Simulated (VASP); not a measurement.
# Li3ClO (Pm-3m) in VASP: further runs

The runs below take Li3ClO through relaxation of cell and atoms, single point, with PBEsol.

All numbers are computed with VASP 6.6.1; they aren't measurements. Logs are shortened: lines on timing, memory, paths and dates and some standing lists are left out, and cuts for length are marked.

### 1 The cell of the first run

The structure is cubic, space group Pm-3m (No. 221). Conventional cell: a = 3.908 Å, b = 3.908 Å, c = 3.908 Å, α = 90.00°, β = 90.00°, γ = 90.00°. Li (site symmetry 4/mmm) has 2 O at 1.95 Å within 2.6 Å. Within 3.6 Å of Cl (site symmetry m-3m) lie 12 Li at 2.76 Å and 8 O at 3.38 Å. Within 2.6 Å of O (site symmetry m-3m) lie 6 Li at 1.95 Å.

### 2 Relaxation of cell and atoms, PBEsol

The input, INCAR:

```
PREC = Accurate ; ENCUT = 750
EDIFF = 1E-7 ; ISMEAR = 0
SIGMA = 0.01 ; LREAL = F
LASPH = T ; NELM = 120
ALGO = Normal ; ISIF = 3
LWAVE = F ; LCHARG = F
GGA = PS ; IBRION = 2
NSW = 80 ; EDIFFG = -0.005
GGA_COMPAT = F ; NELMIN = 4
```

The input, KPOINTS:

```
regular mesh
0
Gamma
  6 6 6
```

The input, POSCAR:

```
Li3ClO
1.0
    3.9083370000      0.0000000000      0.0000000000
    0.0000000000      3.9083370000      0.0000000000
    0.0000000000      0.0000000000      3.9083370000
Li Cl O
3 1 1
Direct
    0.0000000000      0.5000000000      0.5000000000
    0.5000000000      0.0000000000      0.5000000000
    0.5000000000      0.5000000000      0.0000000000
    0.0000000000      0.0000000000      0.0000000000
    0.5000000000      0.5000000000      0.5000000000
```

Potentials or basis: VASP PAW PBE potentials, release 64 (Li_sv, Cl, O).

Run with:

```
cat potpaw_PBE.64/Li_sv/POTCAR potpaw_PBE.64/Cl/POTCAR potpaw_PBE.64/O/POTCAR > POTCAR
mpirun -np 1 vasp_std > vasp.out
```

OUTCAR:

```text
PREC = Accurate
   ENCUT = 750
   EDIFF = 1E-7
   ISMEAR = 0
   LREAL = F
   LASPH = T
   NELM = 120
   ISIF = 3
   GGA = PS
   IBRION = 2
   NSW = 80
   EDIFFG = -0.005
   NELMIN = 4

 ion  position               nearest neighbor table
   1  0.000  0.500  0.500-   5 1.95   5 1.95
   2  0.500  0.000  0.500-   5 1.95   5 1.95
   3  0.500  0.500  0.000-   5 1.95   5 1.95
   4  0.000  0.000  0.000-
   5  0.500  0.500  0.500-   1 1.95   2 1.95   3 1.95   3 1.95   2 1.95   1 1.95

  LATTYP: Found a simple cubic cell.
 ALAT       =     3.9083370000

  Lattice vectors:

 A1 = (   3.9083370000,   0.0000000000,   0.0000000000)
 A2 = (   0.0000000000,   3.9083370000,   0.0000000000)
 A3 = (   0.0000000000,   0.0000000000,   3.9083370000)

Analysis of symmetry for initial positions (statically):
=====================================================================
 Subroutine PRICEL returns:
 Original cell was already a primitive cell.

 Routine SETGRP: Setting up the symmetry group for a
 simple cubic supercell.

 Subroutine GETGRP returns: Found 48 space group operations
 (whereof 48 operations were pure point group operations)
 out of a pool of 48 trial point group operations.

The static configuration has the point symmetry O_h .

Analysis of symmetry for dynamics (positions and initial velocities):
=====================================================================
 Subroutine PRICEL returns:
 Original cell was already a primitive cell.

 Routine SETGRP: Setting up the symmetry group for a
 simple cubic supercell.

 Subroutine GETGRP returns: Found 48 space group operations
 (whereof 48 operations were pure point group operations)
 out of a pool of 48 trial point group operations.

The dynamic configuration has the point symmetry O_h .

 Subroutine INISYM returns: Found 48 space group operations
 (whereof 48 operations are pure point group operations),
 and found     1 'primitive' translations

----------------------------------------------------------------------------------------

                                     Primitive cell

  volume of cell :      59.7002

  direct lattice vectors                    reciprocal lattice vectors
     3.908337000  0.000000000  0.000000000     0.255863299  0.000000000  0.000000000
     0.000000000  3.908337000  0.000000000     0.000000000  0.255863299  0.000000000
     0.000000000  0.000000000  3.908337000     0.000000000  0.000000000  0.255863299

  length of vectors
     3.908337000  3.908337000  3.908337000     0.255863299  0.255863299  0.255863299

  position of ions in fractional coordinates (direct lattice)
     0.000000000  0.500000000  0.500000000
     0.500000000  0.000000000  0.500000000
     0.500000000  0.500000000  0.000000000
     0.000000000  0.000000000  0.000000000
     0.500000000  0.500000000  0.500000000

  ion indices of the primitive-cell ions
   primitive index   ion index
                 1           1
                 2           2
                 3           3
                 4           4
                 5           5

----------------------------------------------------------------------------------------

 KPOINTS: regular mesh

Automatic generation of k-mesh.
 Grid dimensions read from file:
 generate k-points for:    6    6    6

 Generating k-lattice:

  Cartesian coordinates                     Fractional coordinates (reciprocal lattice)
     0.042643883  0.000000000  0.000000000     0.166666667  0.000000000  0.000000000
     0.000000000  0.042643883  0.000000000     0.000000000  0.166666667  0.000000000
     0.000000000  0.000000000  0.042643883     0.000000000  0.000000000  0.166666667

  Length of vectors
     0.042643883  0.042643883  0.042643883

  Shift w.r.t. Gamma in fractional coordinates (k-lattice)
     0.000000000  0.000000000  0.000000000

 Subroutine IBZKPT returns following result:
 ===========================================

 Found     20 irreducible k-points:

 Following reciprocal coordinates:
            Coordinates               Weight
  0.000000  0.000000  0.000000      1.000000
[... 26 lines left out ...]
   EDIFF  = 0.1E-06   stopping-criterion for ELM
   LREAL  =      F    real-space projection
   EDIFFG = -.5E-02   stopping-criterion for IOM
   NSW    =     80    number of steps for IOM
   IBRION =      2    ionic relax: 0-MD 1-quasi-New 2-CG
   NFREE  =      1    steps in history (QN), initial steepest desc. (CG)
   ISIF   =      3    stress and relaxation
   ISYM   =      2    0-nonsym 1-usesym 2-fastsym
   POTIM  = 0.5000    time-step for ionic-motion
   TEBEG  =    0.0;   TEEND  =   0.0 temperature during run
   PSTRESS=    0.0 pullay stress
   NELECT =      22.0000    total number of electrons
   NUPDOWN=      -1.0000    fix difference up-down
   EMIN   =  10.00;   EMAX   =-10.00  energy-range for DOS
   EFERMI =   0.00;   METHOD = LEGACY
   ISMEAR =     0;   SIGMA  =   0.01  broadening in eV -4-tet -1-fermi 0-gaus
   EFERMI_NEDOS =   21; number of points for ismear=-14 and -15
   IALGO  =     38    algorithm
   IMIX   =      4    mixing-type and parameters
     AMIX     =   0.40;   BMIX     =  1.00
     AMIX_MAG =   1.60;   BMIX_MAG =  1.00
  volume/ion in A,a.u.               =      11.94        80.58
  Fermi-wavevector in a.u.,A,eV,Ry     =   1.173700  2.217971 18.742996  1.377571
  Thomas-Fermi vector in A             =   2.310109
   LORBIT       =      0    0 simple, 1 ext, 2 COOP (PROOUT), +10 PAW based schemes
   GGA     = PS    functional components
   LHFCALC =     F    Hartree Fock is set to
   AEXX    =    0.0000 exact exchange contribution
   IVDW    =     0    specifies the selected vdW correction
   LEPSILON=     F    determine dielectric tensor
   LRPA    =     F    only Hartree local field effects (RPA)
 conjugate gradient relaxation of ions
 non-spin polarized calculation
 Gauss-broadening in eV      SIGMA  =   0.01
  energy-cutoff  :      750.00
  volume of cell :       59.70
 maximum number of plane-waves:      2803
 NGX is ok and might be reduce to    36
   NGX = 17   NGY = 17   NGZ = 17

--------------------------------------- Ionic step        1  -------------------------------------------

 number of electron      22.0000009 magnetization

 Free energy of the ion-electron system (eV)
  ---------------------------------------------------
  ext. energy  EPLUGINS =         0.00000000
  ---------------------------------------------------
  free energy    TOTEN  =       -22.30792280 eV

  energy without entropy =      -22.30792280  energy(sigma->0) =      -22.30792280

------------------------ aborting loop because EDIFF is reached ----------------------------------------

  FORCE on cell =-STRESS in cart. coord.  units (eV):
  Direction    XX          YY          ZZ          XY          YZ          ZX
  --------------------------------------------------------------------------------------
  -------------------------------------------------------------------------------------
  Total       -1.0127437     -1.0127437     -1.0127437     -0.0000000     -0.0000000      0.0000000
  in kB      -27.1790415    -27.1790415    -27.1790415     -0.0000000     -0.0000000      0.0000000
  external PRESSURE =     -27.1790415 kB  Pullay stress =       0.0000000 kB
[... 63 lines left out ...]
  energy  without entropy=      -22.3296445762  energy(sigma->0) =      -22.32964458

--------------------------------------- Ionic step        3  -------------------------------------------

 number of electron      22.0000011 magnetization

 Free energy of the ion-electron system (eV)
  ---------------------------------------------------
  ext. energy  EPLUGINS =         0.00000000
  ---------------------------------------------------
  free energy    TOTEN  =       -22.33498055 eV

  energy without entropy =      -22.33498055  energy(sigma->0) =      -22.33498055

 E-fermi :   2.0834     XC(G=0):  -9.4899

 val. band max:        1.9717752498   @ k =   0.5000   0.5000   0.0000
 cond. band min:       6.7278302826   @ k =   0.5000   0.5000   0.0000
 fundamental gap:      4.7560550328
 Fermi energy:         2.0834164186

 k-point     1 :       0.0000    0.0000    0.0000
  band No.  band energies     occupation
      1     -40.7657      2.00000
      2     -40.6811      2.00000
      3     -40.6811      2.00000
      4     -13.2079      2.00000
      5     -12.2407      2.00000
      6      -1.1442      2.00000
      7      -1.1442      2.00000
      8      -1.1442      2.00000
      9       1.4336      2.00000
     10       1.4336      2.00000
     11       1.4336      2.00000
     12       6.9008      0.00000
     13       8.9139      0.00000
     14       8.9139      0.00000
     15      13.9411      0.00000
[... 372 lines left out ...]
  FREE ENERGIE OF THE ION-ELECTRON SYSTEM (eV)
  ---------------------------------------------------
  free  energy   TOTEN  =       -22.3349805544 eV

  energy  without entropy=      -22.3349805544  energy(sigma->0) =      -22.33498055

 reached required accuracy - stopping structural energy minimisation
```

Wall time 58 s (1 thread of Intel Xeon (Emerald Rapids), shared host); peak memory 0.22 GiB.

What came out:

- Free energy: -22.3350 eV
- Relaxed volume: 11.34 Å³/atom
- Relaxed cell: a = 3.842 Å, b = 3.842 Å, c = 3.842 Å, α = 90.00°, β = 90.00°, γ = 90.00°
- Space group after relaxing (to 0.1 Å): Pm-3m (No. 221)
- Energy gained by relaxing: 5.4 meV/atom
- Ionic steps: 3
- Pressure after relaxing: -0.1 GPa
- Band gap on the k mesh: 4.76 eV

The path:
```csv
step,energy change (eV),largest force (eV/Å),pressure (GPa),volume (Å³)
1,0.0000,0.0000,-2.72,59.70
2,-0.0217,0.0000,-1.26,57.97
3,-0.0271,0.0000,-0.06,56.70
```

Final structure:
```
Li Cl O
1.0
     3.84183    0.00000    0.00000
     0.00000    3.84183    0.00000
     0.00000    0.00000    3.84183
Li Cl O
3 1 1
Cartesian
  0.0000 1.9209 1.9209
  1.9209 0.0000 1.9209
  1.9209 1.9209 0.0000
  0.0000 0.0000 0.0000
  1.9209 1.9209 1.9209
```

Caveat: the PAW data sets were made with another functional, which shifts forces and pressure a little.

### 3 Single point, PBEsol

This run uses another cell than the first one, of 9.88 Å³/atom.

The input, INCAR:

```
PREC = Accurate ; ENCUT = 750
EDIFF = 1E-6 ; ISMEAR = 0
SIGMA = 0.01 ; LREAL = F
LASPH = T ; NELM = 120
ALGO = Normal ; ISIF = 2
LWAVE = F ; LCHARG = F
GGA = PS ; NBANDS = 19
GGA_COMPAT = F
```

The input, KPOINTS:

```
Automatic mesh
0
Gamma
  6 6 6
```

Edit POSCAR of step 2 so:

```diff
@@ -2,5 +2,5 @@
 1.0
-    3.9083370000      0.0000000000      0.0000000000
-    0.0000000000      3.9083370000      0.0000000000
-    0.0000000000      0.0000000000      3.9083370000
+    3.6690852913      0.0000000000      0.0000000000
+    0.0000000000      3.6690852913      0.0000000000
+    0.0000000000      0.0000000000      3.6690852913
 Li Cl O
```

Potentials or basis: VASP PAW PBE potentials, release 64 (Li_sv, Cl, O).

Run with:

```
cat potpaw_PBE.64/Li_sv/POTCAR potpaw_PBE.64/Cl/POTCAR potpaw_PBE.64/O/POTCAR > POTCAR
mpirun -np 1 vasp_std > vasp.out
```

Run time: 44 s. Hardware: 1 thread of Intel Xeon 8481C, shared host; peak memory 0.21 GiB.

Results (log left out):

```yaml
Free_energy: -22.1179 eV
Pressure: 10.1 GPa
Band_gap_on_the_k_mesh: 4.85 eV
```

Levels at points of the mesh, in eV from the valence-band top:
| k point | band 7 | band 8 | band 9 | band 10 | band 11 | band 12 | band 13 | band 14 | band 15 | band 16 |
| --- | --- | --- | --- | --- | --- | --- | --- | --- | --- | --- |
| (0.00, 0.00, 0.00) | -3.57 | -3.57 | -0.64 | -0.64 | -0.64 | 5.92 | 6.95 | 6.95 | 12.54 | 12.54 |
| (0.50, 0.00, 0.00) | -2.65 | -2.65 | -1.56 | -1.56 | -1.18 | 6.25 | 7.28 | 9.31 | 9.31 | 10.95 |
| (0.50, 0.50, 0.00) | -4.69 | -2.36 | -1.29 | 0.00 | 0.00 | 4.85 | 7.31 | 7.93 | 7.93 | 11.72 |
| (0.50, 0.50, 0.50) | -4.30 | -4.30 | -0.97 | -0.97 | -0.97 | 9.36 | 9.36 | 9.36 | 9.74 | 9.74 |

Caveat: the cell stands under pressure; the PAW data sets were made with another functional, which shifts forces and pressure a little. A k mesh can miss the band edges.

### 4 Single point, PBEsol

This run uses another cell than the first one, of 11.77 Å³/atom.

The input, INCAR:

```
SYSTEM = Li3ClO
  ALGO = Normal
  EDIFF = 1E-6
  ENCUT = 750
  GGA = PS
  GGA_COMPAT = .False.
  ISIF = 2
  ISMEAR = 0
  LASPH = .True.
  LCHARG = .False.
  LREAL = .False.
  LWAVE = .False.
  NBANDS = 19
  NELM = 120
  PREC = Accurate
  SIGMA = 0.01
```

The input, KPOINTS:

```
k-points
0
Gamma
  6 6 6
  0 0 0
```

Edit POSCAR of step 3 so:

```diff
@@ -2,5 +2,5 @@
 1.0
-    3.6690852913      0.0000000000      0.0000000000
-    0.0000000000      3.6690852913      0.0000000000
-    0.0000000000      0.0000000000      3.6690852913
+    3.8891981400      0.0000000000      0.0000000000
+    0.0000000000      3.8891981400      0.0000000000
+    0.0000000000      0.0000000000      3.8891981400
 Li Cl O
```

Run with:

```
cat potpaw_PBE.64/Li_sv/POTCAR potpaw_PBE.64/Cl/POTCAR potpaw_PBE.64/O/POTCAR > POTCAR
mpirun -np 1 vasp_std > vasp.out
```

It took 29 s on 1 thread of Intel Xeon 8481C, shared host; peak memory 0.21 GiB.

It converged, with:

```yaml
Free_energy: -22.3199 eV
Pressure: -2.0 GPa
Band_gap_on_the_k_mesh: 4.70 eV (least direct gap 4.73 eV)
```

Levels at points of the mesh, in eV from the valence-band top:
| k point | band 7 | band 8 | band 9 | band 10 | band 11 | band 12 | band 13 | band 14 | band 15 | band 16 |
| --- | --- | --- | --- | --- | --- | --- | --- | --- | --- | --- |
| (0.00, 0.00, 0.00) | -3.01 | -3.01 | -0.51 | -0.51 | -0.51 | 4.70 | 6.93 | 6.93 | 11.69 | 11.69 |
| (0.50, 0.00, 0.00) | -2.39 | -2.39 | -1.11 | -1.11 | -1.00 | 6.41 | 6.42 | 8.92 | 8.92 | 9.13 |
| (0.50, 0.50, 0.00) | -3.98 | -2.18 | -0.90 | 0.00 | 0.00 | 4.73 | 6.73 | 7.86 | 7.86 | 10.25 |
| (0.50, 0.50, 0.50) | -3.63 | -3.63 | -0.73 | -0.73 | -0.73 | 8.66 | 8.66 | 8.66 | 8.77 | 8.77 |

Caveat: the PAW data sets were made with another functional, which shifts forces and pressure a little. A k mesh can miss the band edges.

### 5 Single point, PBEsol

This run uses another cell than the first one, of 11.32 Å³/atom.

The input, INCAR:

```
SYSTEM = Li3ClO
PREC = Accurate ; ENCUT = 750
EDIFF = 1E-6 ; ISMEAR = 0
SIGMA = 0.01 ; LREAL = .FALSE.
LASPH = .TRUE. ; NELM = 120
ALGO = Normal ; ISIF = 2
LWAVE = .FALSE. ; LCHARG = .FALSE.
GGA = PS ; NBANDS = 19
GGA_COMPAT = .FALSE.
```

The input, KPOINTS:

```
regular mesh
0
G
  6 6 6
  0 0 0
```

Edit POSCAR of step 4 so:

```diff
@@ -2,5 +2,5 @@
 1.0
-    3.8891981400      0.0000000000      0.0000000000
-    0.0000000000      3.8891981400      0.0000000000
-    0.0000000000      0.0000000000      3.8891981400
+    3.8393926919      0.0000000000      0.0000000000
+    0.0000000000      3.8393926919      0.0000000000
+    0.0000000000      0.0000000000      3.8393926919
 Li Cl O
```

Run with:

```
cat potpaw_PBE.64/Li_sv/POTCAR potpaw_PBE.64/Cl/POTCAR potpaw_PBE.64/O/POTCAR > POTCAR
mpirun -np 1 vasp_std > vasp.out
```

Run time: 42 s. Hardware: 1 thread of Intel Xeon 8481C, shared host; peak memory 0.21 GiB.

It converged, with:

```
Free energy            : -22.3316 eV
Pressure               : 0.0 GPa
Band gap on the k mesh : 4.76 eV
```

Levels at points of the mesh, in eV from the valence-band top:
```csv
k point,band 8,band 9,band 10,band 11,band 12,band 13,band 14,band 15
"(0.00, 0.00, 0.00)",-3.12,-0.54,-0.54,-0.54,4.94,6.94,6.94,11.98
"(0.50, 0.00, 0.00)",-2.44,-1.20,-1.20,-1.04,6.39,6.60,9.01,9.01
"(0.50, 0.50, 0.00)",-2.21,-0.98,0.00,0.00,4.76,6.86,7.88,7.88
"(0.50, 0.50, 0.50)",-3.77,-0.78,-0.78,-0.78,8.89,8.89,8.89,8.91
```

Caveat: the PAW data sets were made with another functional, which shifts forces and pressure a little.

### 6 Relaxation of cell and atoms, PBEsol, target pressure -2 GPa, at which the enthalpy is minimised

The input, INCAR:

```
PREC = Accurate ; ENCUT = 750
EDIFF = 1E-7 ; ISMEAR = 0
SIGMA = 0.01 ; LREAL = F
LASPH = T ; NELM = 120
ALGO = Normal ; ISIF = 3
LWAVE = F ; LCHARG = F
GGA = PS ; IBRION = 2
NSW = 80 ; EDIFFG = -0.005
PSTRESS = -20.0 ; GGA_COMPAT = F
NELMIN = 4
```

The input, KPOINTS:

```
Automatic mesh
0
Gamma
  6 6 6
```

Edit POSCAR of step 5 so:

```diff
@@ -2,5 +2,5 @@
 1.0
-    3.8393926919      0.0000000000      0.0000000000
-    0.0000000000      3.8393926919      0.0000000000
-    0.0000000000      0.0000000000      3.8393926919
+    3.9083370000      0.0000000000      0.0000000000
+    0.0000000000      3.9083370000      0.0000000000
+    0.0000000000      0.0000000000      3.9083370000
 Li Cl O
```

Potentials or basis: VASP PAW PBE potentials, release 64 (Li_sv, Cl, O).

Run with:

```
cat potpaw_PBE.64/Li_sv/POTCAR potpaw_PBE.64/Cl/POTCAR potpaw_PBE.64/O/POTCAR > POTCAR
mpirun -np 1 vasp_std > vasp.out
```

It used 74 s of CPU time on 1 thread of Intel Xeon 8481C, on a shared host.

The run converged. Its results:

- Free energy: -22.3213 eV
- Relaxed volume: 11.76 Å³/atom
- Relaxed cell: a = 3.888 Å, b = 3.888 Å, c = 3.888 Å, α = 90.00°, β = 90.00°, γ = 90.00°
- Space group after relaxing (to 0.1 Å): Pm-3m (No. 221)
- Energy change on relaxing (the run minimises the enthalpy): -2.7 meV/atom
- Ionic steps: 3
- Pressure after relaxing: -2.0 GPa
- Band gap on the k mesh: 4.70 eV (least direct gap 4.73 eV)

The path:
```
step  energy change (eV)  largest force (eV/Å)  pressure (GPa)  volume (Å³)
   1              0.0000                0.0000           -2.72        59.70
   2             -0.0073                0.0000           -2.35        59.24
   3             -0.0134                0.0000           -1.98        58.79
```

Final structure:
```yaml
crystal:
  lattice:
    - [3.88831, 0.00000, 0.00000]
    - [0.00000, 3.88831, 0.00000]
    - [0.00000, 0.00000, 3.88831]
  atoms:
    - { symbol: Li, position: [0.00000, 0.50000, 0.50000] }
    - { symbol: Li, position: [0.50000, 0.00000, 0.50000] }
    - { symbol: Li, position: [0.50000, 0.50000, 0.00000] }
    - { symbol: Cl, position: [0.00000, 0.00000, 0.00000] }
    - { symbol: O, position: [0.50000, 0.50000, 0.50000] }
```

Levels at points of the mesh, in eV from the valence-band top:
```
           k point  band 7  band 8  band 9  band 10  band 11  band 12  band 13  band 14  band 15
(0.00, 0.00, 0.00)   -3.01   -3.01   -0.51    -0.51    -0.51     4.70     6.93     6.93    11.69
(0.50, 0.00, 0.00)   -2.39   -2.39   -1.11    -1.11    -1.00     6.41     6.43     8.92     8.92
(0.50, 0.50, 0.00)   -3.99   -2.18   -0.90     0.00     0.00     4.73     6.73     7.86     7.86
(0.50, 0.50, 0.50)   -3.63   -3.63   -0.73    -0.73    -0.73     8.67     8.67     8.67     8.78
```

Caveat: the cell is relaxed towards a set pressure, so the run minimises the enthalpy, not the energy; the PAW data sets were made with another functional, which shifts forces and pressure a little.

### 7 The runs side by side

| task | cell | gap on the mesh (eV) | pressure (GPa) |
| --- | --- | --- | --- |
| relaxation of cell and atoms | relaxed from a = 3.908 Å, 5 atoms | 4.76 | -0.1 |
| single point | a = 3.669 Å, 5 atoms | 4.85 | 10.1 |
| single point | a = 3.889 Å, 5 atoms | 4.70 | -2.0 |
| single point | a = 3.839 Å, 5 atoms | 4.76 | 0.0 |
| relaxation of cell and atoms | relaxed to -2 GPa from a = 3.908 Å, 5 atoms | 4.70 | -2.0 |

Alike in all rows: level PBEsol; potentials or basis VASP PAW PBE potentials, release 64 (Li_sv, Cl, O); no spin polarisation; k mesh 6 × 6 × 6; cutoff (eV) 750; smearing gaussian 0.01 eV.

Caveats: the PAW data sets were made with another functional, which shifts forces and pressure a little; the cell stands under pressure (at least some runs); the cell is relaxed towards a set pressure, so the run minimises the enthalpy, not the energy (at least some runs).

Absolute energies hang on the potentials; compare differences alone.
